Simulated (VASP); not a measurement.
# Sb2O3 (Fd-3m) in VASP: settings compared

The runs below take Sb2O3 through relaxation of cell and atoms, with rev-vdW-DF2, PBE.

All numbers are computed with VASP 6.6.1; they aren't measurements. Logs are shortened: lines on timing, memory, paths and dates and some standing lists are left out, and cuts for length are marked.

**1. Starting point**

It takes space group Fd-3m (No. 227, cubic). The conventional cell has a = 11.077 Å, b = 11.077 Å, c = 11.077 Å, α = 90.00°, β = 90.00°, γ = 90.00°. Around Sb (site symmetry 3m) lie 3 O at 2.02 Å. O (site symmetry 2mm) is surrounded by 2 Sb at 2.02 Å.

Measurements of this composition are mostly on another form, of space group No. 56.

**2. Relaxation of cell and atoms, rev-vdW-DF2**

File INCAR:

```
PREC = Accurate ; ENCUT = 600
EDIFF = 1E-7 ; ISMEAR = 0
SIGMA = 0.03 ; LREAL = False
LASPH = True ; NELM = 80
ALGO = Normal ; ISIF = 3
LWAVE = False ; LCHARG = False
GGA = MK ; LUSE_VDW = True
AGGAC = 0.0 ; PARAM1 = 0.1234
PARAM2 = 0.711357 ; ZAB_VDW = -1.8867
IBRION = 2 ; NSW = 90
EDIFFG = -0.005 ; KPAR = 4
```

File KPOINTS:

```
regular mesh
0
Gamma
  4 4 4
```

File POSCAR:

```
Sb2O3                                   
1.0
   -0.0000000000      5.5387463363      5.5387463363
    5.5387463363      0.0000000000      5.5387463363
    5.5387463363      5.5387463363      0.0000000000
  Sb              O             
     8    12
Direct
     0.8823189852856352    0.8823189852856352    0.8823189852856352
     0.8969569558569126    0.3676810147143648    0.3676810147143648
     0.8823189852856352    0.8823189852856352    0.3530430441430873
     0.3676810147143648    0.8969569558569126    0.3676810147143648
     0.3530430441430873    0.8823189852856352    0.8823189852856352
     0.3676810147143648    0.3676810147143648    0.3676810147143648
     0.8823189852856352    0.3530430441430873    0.8823189852856352
     0.3676810147143648    0.3676810147143648    0.8969569558569126
     0.8087214774871141    0.1912785225128857    0.1912785225128857
     0.4412785225128857    0.0587214774871143    0.4412785225128857
     0.1912785225128857    0.8087214774871141    0.8087214774871141
     0.0587214774871143    0.4412785225128857    0.0587214774871143
     0.1912785225128857    0.8087214774871141    0.1912785225128857
     0.4412785225128857    0.4412785225128857    0.0587214774871143
     0.8087214774871141    0.1912785225128857    0.8087214774871141
     0.0587214774871143    0.0587214774871143    0.4412785225128857
     0.4412785225128857    0.0587214774871143    0.0587214774871143
     0.1912785225128857    0.1912785225128857    0.8087214774871141
     0.0587214774871143    0.4412785225128857    0.4412785225128857
     0.8087214774871141    0.8087214774871141    0.1912785225128857
```

Potentials or basis: VASP PAW PBE potentials, release 64 (Sb, O).

On the command line:

```sh
> cat potpaw_PBE.64/Sb/POTCAR potpaw_PBE.64/O/POTCAR > POTCAR
> mpirun -np 4 vasp_std > vasp.out
```

OUTCAR:

```text
PREC = Accurate
   ENCUT = 600
   EDIFF = 1E-7
   ISMEAR = 0
   LREAL = False
   LASPH = True
   NELM = 80
   ISIF = 3
   GGA = MK
   IBRION = 2
   NSW = 90
   EDIFFG = -0.005

 ion  position               nearest neighbor table
   1  0.882  0.882  0.882-  11 2.02  15 2.02  20 2.02  16 2.85  17 2.85  12 2.85   3 3.69   5 3.69
                             7 3.69
   2  0.897  0.368  0.368-  19 2.02  16 2.02  12 2.02  15 2.85  20 2.85   9 2.85   4 3.69   6 3.69
                             8 3.69
   3  0.882  0.882  0.353-  20 2.02  13 2.02   9 2.02  19 2.85  10 2.85  16 2.85   1 3.69   5 3.69
                             7 3.69
   4  0.368  0.897  0.368-  10 2.02  16 2.02  17 2.02  11 2.85  20 2.85  13 2.85   2 3.69   6 3.69
                             8 3.69
   5  0.353  0.882  0.882-  11 2.02  13 2.02  18 2.02  14 2.85  10 2.85  17 2.85   1 3.69   3 3.69
                             7 3.69
   6  0.368  0.368  0.368-  10 2.02  14 2.02  19 2.02   9 2.85  18 2.85  13 2.85   2 3.69   4 3.69
                             8 3.69
   7  0.882  0.353  0.882-  15 2.02   9 2.02  18 2.02  14 2.85  19 2.85  12 2.85   1 3.69   3 3.69
                             5 3.69
   8  0.368  0.368  0.897-  14 2.02  12 2.02  17 2.02  15 2.85  11 2.85  18 2.85   2 3.69   4 3.69
                             6 3.69
   9  0.809  0.191  0.191-   3 2.02   7 2.02   6 2.85   2 2.85
  10  0.441  0.059  0.441-   4 2.02   6 2.02   3 2.85   5 2.85
  11  0.191  0.809  0.809-   5 2.02   1 2.02   8 2.85   4 2.85
  12  0.059  0.441  0.059-   2 2.02   8 2.02   1 2.85   7 2.85
  13  0.191  0.809  0.191-   3 2.02   5 2.02   6 2.85   4 2.85
  14  0.441  0.441  0.059-   8 2.02   6 2.02   7 2.85   5 2.85
  15  0.809  0.191  0.809-   7 2.02   1 2.02   8 2.85   2 2.85
  16  0.059  0.059  0.441-   2 2.02   4 2.02   1 2.85   3 2.85
  17  0.441  0.059  0.059-   4 2.02   8 2.02   1 2.85   5 2.85
  18  0.191  0.191  0.809-   5 2.02   7 2.02   6 2.85   8 2.85
  19  0.059  0.441  0.441-   2 2.02   6 2.02   3 2.85   7 2.85
  20  0.809  0.809  0.191-   3 2.02   1 2.02   2 2.85   4 2.85

  LATTYP: Found a face centered cubic cell.
 ALAT       =    11.0774926726

  Lattice vectors:

 A1 = (   0.0000000000,   5.5387463363,   5.5387463363)
 A2 = (   5.5387463363,   0.0000000000,   5.5387463363)
 A3 = (   5.5387463363,   5.5387463363,   0.0000000000)

Analysis of symmetry for initial positions (statically):
=====================================================================
 Subroutine PRICEL returns:
 Original cell was already a primitive cell.

 Routine SETGRP: Setting up the symmetry group for a
 face centered cubic supercell.

 Subroutine GETGRP returns: Found 48 space group operations
 (whereof 24 operations were pure point group operations)
 out of a pool of 48 trial point group operations.

The static configuration has the point symmetry T_d .
 The point group associated with its full space group is O_h .

Analysis of symmetry for dynamics (positions and initial velocities):
=====================================================================
 Subroutine PRICEL returns:
 Original cell was already a primitive cell.

 Routine SETGRP: Setting up the symmetry group for a
 face centered cubic supercell.

 Subroutine GETGRP returns: Found 48 space group operations
 (whereof 24 operations were pure point group operations)
 out of a pool of 48 trial point group operations.

The dynamic configuration has the point symmetry T_d .
 The point group associated with its full space group is O_h .

 Subroutine INISYM returns: Found 48 space group operations
 (whereof 24 operations are pure point group operations),
 and found     1 'primitive' translations

----------------------------------------------------------------------------------------

                                     Primitive cell

  volume of cell :     339.8321

  direct lattice vectors                    reciprocal lattice vectors
     0.000000000  5.538746336  5.538746336    -0.090273136  0.090273136  0.090273136
[... 46 lines left out ...]
   ENCUT  =  600.0 eV  44.10 Ry    6.64 a.u.  15.64 15.64 15.64*2*pi/ulx,y,z
   NELM   =     80;   NELMIN=  2; NELMDL= -5     # of ELM steps
   EDIFF  = 0.1E-06   stopping-criterion for ELM
   LREAL  =      F    real-space projection
   EDIFFG = -.5E-02   stopping-criterion for IOM
   NSW    =     90    number of steps for IOM
   IBRION =      2    ionic relax: 0-MD 1-quasi-New 2-CG
   NFREE  =      1    steps in history (QN), initial steepest desc. (CG)
   ISIF   =      3    stress and relaxation
   ISYM   =      2    0-nonsym 1-usesym 2-fastsym
   POTIM  = 0.5000    time-step for ionic-motion
   TEBEG  =    0.0;   TEEND  =   0.0 temperature during run
   PSTRESS=    0.0 pullay stress
   NELECT =     112.0000    total number of electrons
   NUPDOWN=      -1.0000    fix difference up-down
   EMIN   =  10.00;   EMAX   =-10.00  energy-range for DOS
   EFERMI =   0.00;   METHOD = LEGACY
   ISMEAR =     0;   SIGMA  =   0.03  broadening in eV -4-tet -1-fermi 0-gaus
   EFERMI_NEDOS =   21; number of points for ismear=-14 and -15
   IALGO  =     38    algorithm
   IMIX   =      4    mixing-type and parameters
     AMIX     =   0.40;   BMIX     =  1.00
     AMIX_MAG =   1.60;   BMIX_MAG =  1.00
  volume/ion in A,a.u.               =      16.99       114.67
  Fermi-wavevector in a.u.,A,eV,Ry     =   1.130818  2.136936 17.398440  1.278749
  Thomas-Fermi vector in A             =   2.267515
   LORBIT       =      0    0 simple, 1 ext, 2 COOP (PROOUT), +10 PAW based schemes
   GGA     = MK    functional components
   LHFCALC =     F    Hartree Fock is set to
   AEXX    =    0.0000 exact exchange contribution
   IVDW_NL    =     1    kernel type
   BPARAM     = 6.3000
   IVDW    =     0    specifies the selected vdW correction
   LEPSILON=     F    determine dielectric tensor
   LRPA    =     F    only Hartree local field effects (RPA)
 conjugate gradient relaxation of ions
 non-spin polarized calculation
 Gauss-broadening in eV      SIGMA  =   0.03
  energy-cutoff  :      600.00
  volume of cell :      339.83
 maximum number of plane-waves:     11369
 NGX is ok and might be reduce to    64
   NGX = 31   NGY = 31   NGZ = 31

--------------------------------------- Ionic step        1  -------------------------------------------

 number of electron     111.9999972 magnetization

 Free energy of the ion-electron system (eV)
  ---------------------------------------------------
  ext. energy  EPLUGINS =         0.00000000
  ---------------------------------------------------
  free energy    TOTEN  =       -89.69194307 eV

  energy without entropy =      -89.69194307  energy(sigma->0) =      -89.69194307

------------------------ aborting loop because EDIFF is reached ----------------------------------------

  FORCE on cell =-STRESS in cart. coord.  units (eV):
  Direction    XX          YY          ZZ          XY          YZ          ZX
  --------------------------------------------------------------------------------------
  -------------------------------------------------------------------------------------
  Total        0.2244062      0.2244062      0.2244062      0.0000000     -0.0000000      0.0000000
  in kB        1.0579888      1.0579888      1.0579888      0.0000000     -0.0000000      0.0000000
  external PRESSURE =       1.0579888 kB  Pullay stress =       0.0000000 kB
[... 321 lines left out ...]
Total vdW correction in eV:     22.8917388

--------------------------------------- Ionic step        7  -------------------------------------------

 number of electron     111.9999970 magnetization

 Free energy of the ion-electron system (eV)
  ---------------------------------------------------
  ext. energy  EPLUGINS =         0.00000000
  ---------------------------------------------------
  free energy    TOTEN  =       -89.69218984 eV

  energy without entropy =      -89.69218984  energy(sigma->0) =      -89.69218984

 E-fermi :   4.1146     XC(G=0):  -9.7716

 val. band max:        3.9592998378   @ k =   0.5000   0.0000   0.0000
 cond. band min:       6.8741981854   @ k =   0.0000   0.0000   0.0000
 fundamental gap:      2.9148983477
 Fermi energy:         4.1146204149

 k-point     1 :       0.0000    0.0000    0.0000
  band No.  band energies     occupation
      1     -14.4921      2.00000
      2     -13.6126      2.00000
      3     -13.2002      2.00000
      4     -13.2002      2.00000
      5     -13.2002      2.00000
      6     -13.1652      2.00000
[... 596 lines left out ...]
  FREE ENERGIE OF THE ION-ELECTRON SYSTEM (eV)
  ---------------------------------------------------
  free  energy   TOTEN  =       -89.6921898370 eV

  energy  without entropy=      -89.6921898370  energy(sigma->0) =      -89.69218984

Total vdW correction in eV:     22.8954563

 reached required accuracy - stopping structural energy minimisation
```

Run time: 22 min. Hardware: 4 MPI ranks of AMD EPYC 9R45 (Zen 5), shared host; peak memory 1.9 GiB.

What came out:

| Quantity | Value |
| --- | --- |
| Free energy | -89.6922 eV |
| Relaxed volume | 17.04 Å³/atom |
| Relaxed cell | a = 7.840 Å, b = 7.840 Å, c = 7.840 Å, α = 60.00°, β = 60.00°, γ = 60.00° |
| Space group after relaxing (to 0.05 Å) | Fd-3m (No. 227) |
| Energy gained by relaxing | 0.0 meV/atom |
| Ionic steps | 7 |
| Pressure after relaxing | 0.0 GPa |
| Largest force after relaxing | 0.005 eV/Å |
| Band gap on the k mesh | 2.91 eV, indirect (least direct gap 3.17 eV) |

Forces in eV/Å, atoms in the order of the input:
```
Sb   0.001  0.001  0.001
Sb  -0.001  0.001  0.001
Sb  -0.001 -0.001  0.001
Sb   0.001 -0.001  0.001
Sb   0.001 -0.001 -0.001
Sb  -0.001 -0.001 -0.001
Sb  -0.001  0.001 -0.001
Sb   0.001  0.001 -0.001
O   -0.005  0.000  0.000
O    0.000 -0.005  0.000
O    0.005  0.000  0.000
O    0.000  0.005  0.000
O    0.000 -0.005  0.000
O    0.000  0.000 -0.005
O    0.000  0.005  0.000
O    0.000  0.000  0.005
O    0.005  0.000  0.000
O    0.000  0.000 -0.005
O   -0.005  0.000  0.000
O    0.000  0.000  0.005
```

The path:
```
step  energy change (eV)  largest force (eV/Å)  pressure (GPa)  volume (Å³)
   1              0.0000                0.0085            0.11       339.83
   2              0.0001                0.0385           -0.12       340.38
   3             -0.0001                0.0107            0.01       340.06
   4             -0.0001                0.0078            0.01       340.17
   5             -0.0002                0.0066            0.01       340.51
   6             -0.0002                0.0076            0.01       340.65
   7             -0.0002                0.0046           -0.02       340.81
```

Final structure:
```xyz
20
Lattice="0.0000 5.5440 5.5440 5.5440 0.0000 5.5440 5.5440 5.5440 0.0000" Properties=species:S:1:pos:R:3 pbc="T T T"
Sb    9.7844    9.7844    9.7844
Sb    4.0756    7.0124    7.0124
Sb    6.8476    6.8476    9.7844
Sb    7.0124    4.0756    7.0124
Sb    9.7844    6.8476    6.8476
Sb    4.0756    4.0756    4.0756
Sb    6.8476    9.7844    6.8476
Sb    7.0124    7.0124    4.0756
O     2.1197    5.5440    5.5440
O     2.7720    4.8917    2.7720
O     8.9684    5.5440    5.5440
O     2.7720    0.6524    2.7720
O     5.5440    2.1197    5.5440
O     2.7720    2.7720    4.8917
O     5.5440    8.9684    5.5440
O     2.7720    2.7720    0.6524
O     0.6524    2.7720    2.7720
O     5.5440    5.5440    2.1197
O     4.8917    2.7720    2.7720
O     5.5440    5.5440    8.9684
```

Levels at points of the mesh, in eV from the valence-band top:
```csv
k point,band 52,band 53,band 54,band 55,band 56,band 57,band 58,band 59,band 60,band 61
"(0.00, 0.00, 0.00)",-0.36,-0.36,-0.26,-0.26,-0.26,2.91,2.91,2.91,3.69,3.69
"(0.50, 0.00, 0.00)",-0.38,-0.21,-0.21,0.00,0.00,3.47,3.71,3.71,4.29,4.40
"(0.50, 0.50, 0.00)",-0.43,-0.25,-0.25,-0.02,-0.02,3.82,3.82,4.13,4.13,4.97
```

Caveat: the PAW data sets were made with another functional, which shifts forces and pressure a little; spin-orbit coupling is left out, which moves the levels of the heavy elements.

**3. Relaxation of cell and atoms, PBE**

This run uses another cell than the first one, of 17.34 Å³/atom, 1.020 times its volume.

File INCAR:

```
  PREC = Accurate
  ENCUT = 300
  EDIFF = 1E-6
  ISMEAR = 0
  SIGMA = 0.03
  LREAL = False
  LASPH = True
  NELM = 80
  ALGO = Normal
  ISIF = 3
  LWAVE = False
  LCHARG = False
  GGA = PE
  IBRION = 2
  NSW = 90
  EDIFFG = -0.01
```

File KPOINTS:

```
regular mesh
0
Gamma
  2 2 2
```

File POSCAR:

```
Sb2O3
1.0
    0.0000000000      5.5759500000      5.5759500000
    5.5759500000      0.0000000000      5.5759500000
    5.5759500000      5.5759500000      0.0000000000
Sb O
8 12
Direct
    0.8852700000      0.8852700000      0.8852700000
    0.9058100000      0.3647300000      0.3647300000
    0.8852700000      0.8852700000      0.3441900000
    0.3647300000      0.9058100000      0.3647300000
    0.3441900000      0.8852700000      0.8852700000
    0.3647300000      0.3647300000      0.3647300000
    0.8852700000      0.3441900000      0.8852700000
    0.3647300000      0.3647300000      0.9058100000
    0.8137500000      0.1862500000      0.1862500000
    0.4362500000      0.0637500000      0.4362500000
    0.1862500000      0.8137500000      0.8137500000
    0.0637500000      0.4362500000      0.0637500000
    0.1862500000      0.8137500000      0.1862500000
    0.4362500000      0.4362500000      0.0637500000
    0.8137500000      0.1862500000      0.8137500000
    0.0637500000      0.0637500000      0.4362500000
    0.4362500000      0.0637500000      0.0637500000
    0.1862500000      0.1862500000      0.8137500000
    0.0637500000      0.4362500000      0.4362500000
    0.8137500000      0.8137500000      0.1862500000
```

Potentials or basis: VASP PAW PBE potentials, release 64 (Sb, O_s).

On the command line:

```sh
> cat potpaw_PBE.64/Sb/POTCAR potpaw_PBE.64/O_s/POTCAR > POTCAR
> mpirun -np 4 vasp_std > vasp.out
```

It took 98 s on 4 MPI ranks of Intel Xeon Platinum 8488C (Sapphire Rapids), shared host; peak memory 0.17 GiB.

These settings aren't checked as converged: the numbers below hold their error.

Results:

```yaml
Free_energy: -118.6898 eV
Relaxed_volume: 17.59 Å³/atom
Relaxed_cell: a = 7.924 Å, b = 7.924 Å, c = 7.924 Å, α = 60.00°, β = 60.00°, γ = 60.00°
Space_group_after_relaxing_to_0.05_Å: Fd-3m (No. 227)
Energy_gained_by_relaxing: 14.7 meV/atom
Ionic_steps: 11
Largest_force_after_relaxing: 0.007 eV/Å
Band_gap_on_the_k_mesh: 3.11 eV, indirect (least direct gap 3.35 eV)
```

Caveat: the k mesh is coarse (spacing up to 0.49 Å⁻¹), so the values aren't converged; the cutoff is under 1.25 times the usual one of these potentials, so pressure, stress and relaxed cells hold a basis-set (Pulay) error; spin-orbit coupling is left out, which moves the levels of the heavy elements.

**4. Relaxation of cell and atoms, PBE**

This run uses another cell than the first one, of 17.59 Å³/atom, 1.035 times its volume.

INCAR: that of step 3 with these lines changed.

```diff
@@ -2,3 +2,3 @@
   ENCUT = 300
-  EDIFF = 1E-6
+  EDIFF = 1E-7
   ISMEAR = 0
@@ -15,2 +15,2 @@
   NSW = 90
-  EDIFFG = -0.01
+  EDIFFG = -0.005
```

KPOINTS is that of step 3.

File POSCAR:

```
Sb2O3                                   
1.0
   -0.0000000000      5.6031075710      5.6031075710
    5.6031075710     -0.0000000000      5.6031075710
    5.6031075710      5.6031075710     -0.0000000000
  Sb              O             
     8    12
Direct
     0.8839376195808056    0.8839376195808056    0.8839376195808056
     0.9018128587424237    0.3660623804191945    0.3660623804191945
     0.8839376195808056    0.8839376195808056    0.3481871412575762
     0.3660623804191945    0.9018128587424237    0.3660623804191945
     0.3481871412575762    0.8839376195808056    0.8839376195808056
     0.3660623804191945    0.3660623804191945    0.3660623804191945
     0.8839376195808056    0.3481871412575762    0.8839376195808056
     0.3660623804191945    0.3660623804191945    0.9018128587424237
     0.8104234886272377    0.1895765113727623    0.1895765113727623
     0.4395765113727623    0.0604234886272377    0.4395765113727623
     0.1895765113727623    0.8104234886272377    0.8104234886272377
     0.0604234886272377    0.4395765113727623    0.0604234886272377
     0.1895765113727623    0.8104234886272377    0.1895765113727623
     0.4395765113727623    0.4395765113727623    0.0604234886272377
     0.8104234886272377    0.1895765113727623    0.8104234886272377
     0.0604234886272377    0.0604234886272377    0.4395765113727623
     0.4395765113727623    0.0604234886272377    0.0604234886272377
     0.1895765113727623    0.1895765113727623    0.8104234886272377
     0.0604234886272377    0.4395765113727623    0.4395765113727623
     0.8104234886272377    0.8104234886272377    0.1895765113727623
```

On the command line:

```sh
> cat potpaw_PBE.64/Sb/POTCAR potpaw_PBE.64/O_s/POTCAR > POTCAR
> mpirun -np 4 vasp_std > vasp.out
```

Wall time 1.8 min (4 MPI ranks of Intel Xeon Platinum 8488C (Sapphire Rapids), shared host); peak memory 0.18 GiB.

These settings aren't checked as converged: the numbers below hold their error.

What came out:

- Free energy: -118.7289 eV
- Relaxed volume: 17.68 Å³/atom
- Relaxed cell: a = 7.938 Å, b = 7.938 Å, c = 7.938 Å, α = 60.00°, β = 60.00°, γ = 60.00°
- Space group after relaxing (to 0.05 Å): Fd-3m (No. 227)
- Energy gained by relaxing: 0.0 meV/atom
- Ionic steps: 14
- Band gap on the k mesh: 3.13 eV, indirect (least direct gap 3.37 eV)

Caveat: the k mesh is coarse (spacing up to 0.49 Å⁻¹), so the values aren't converged; the cutoff is under 1.25 times the usual one of these potentials, so pressure, stress and relaxed cells hold a basis-set (Pulay) error; spin-orbit coupling is left out, which moves the levels of the heavy elements.
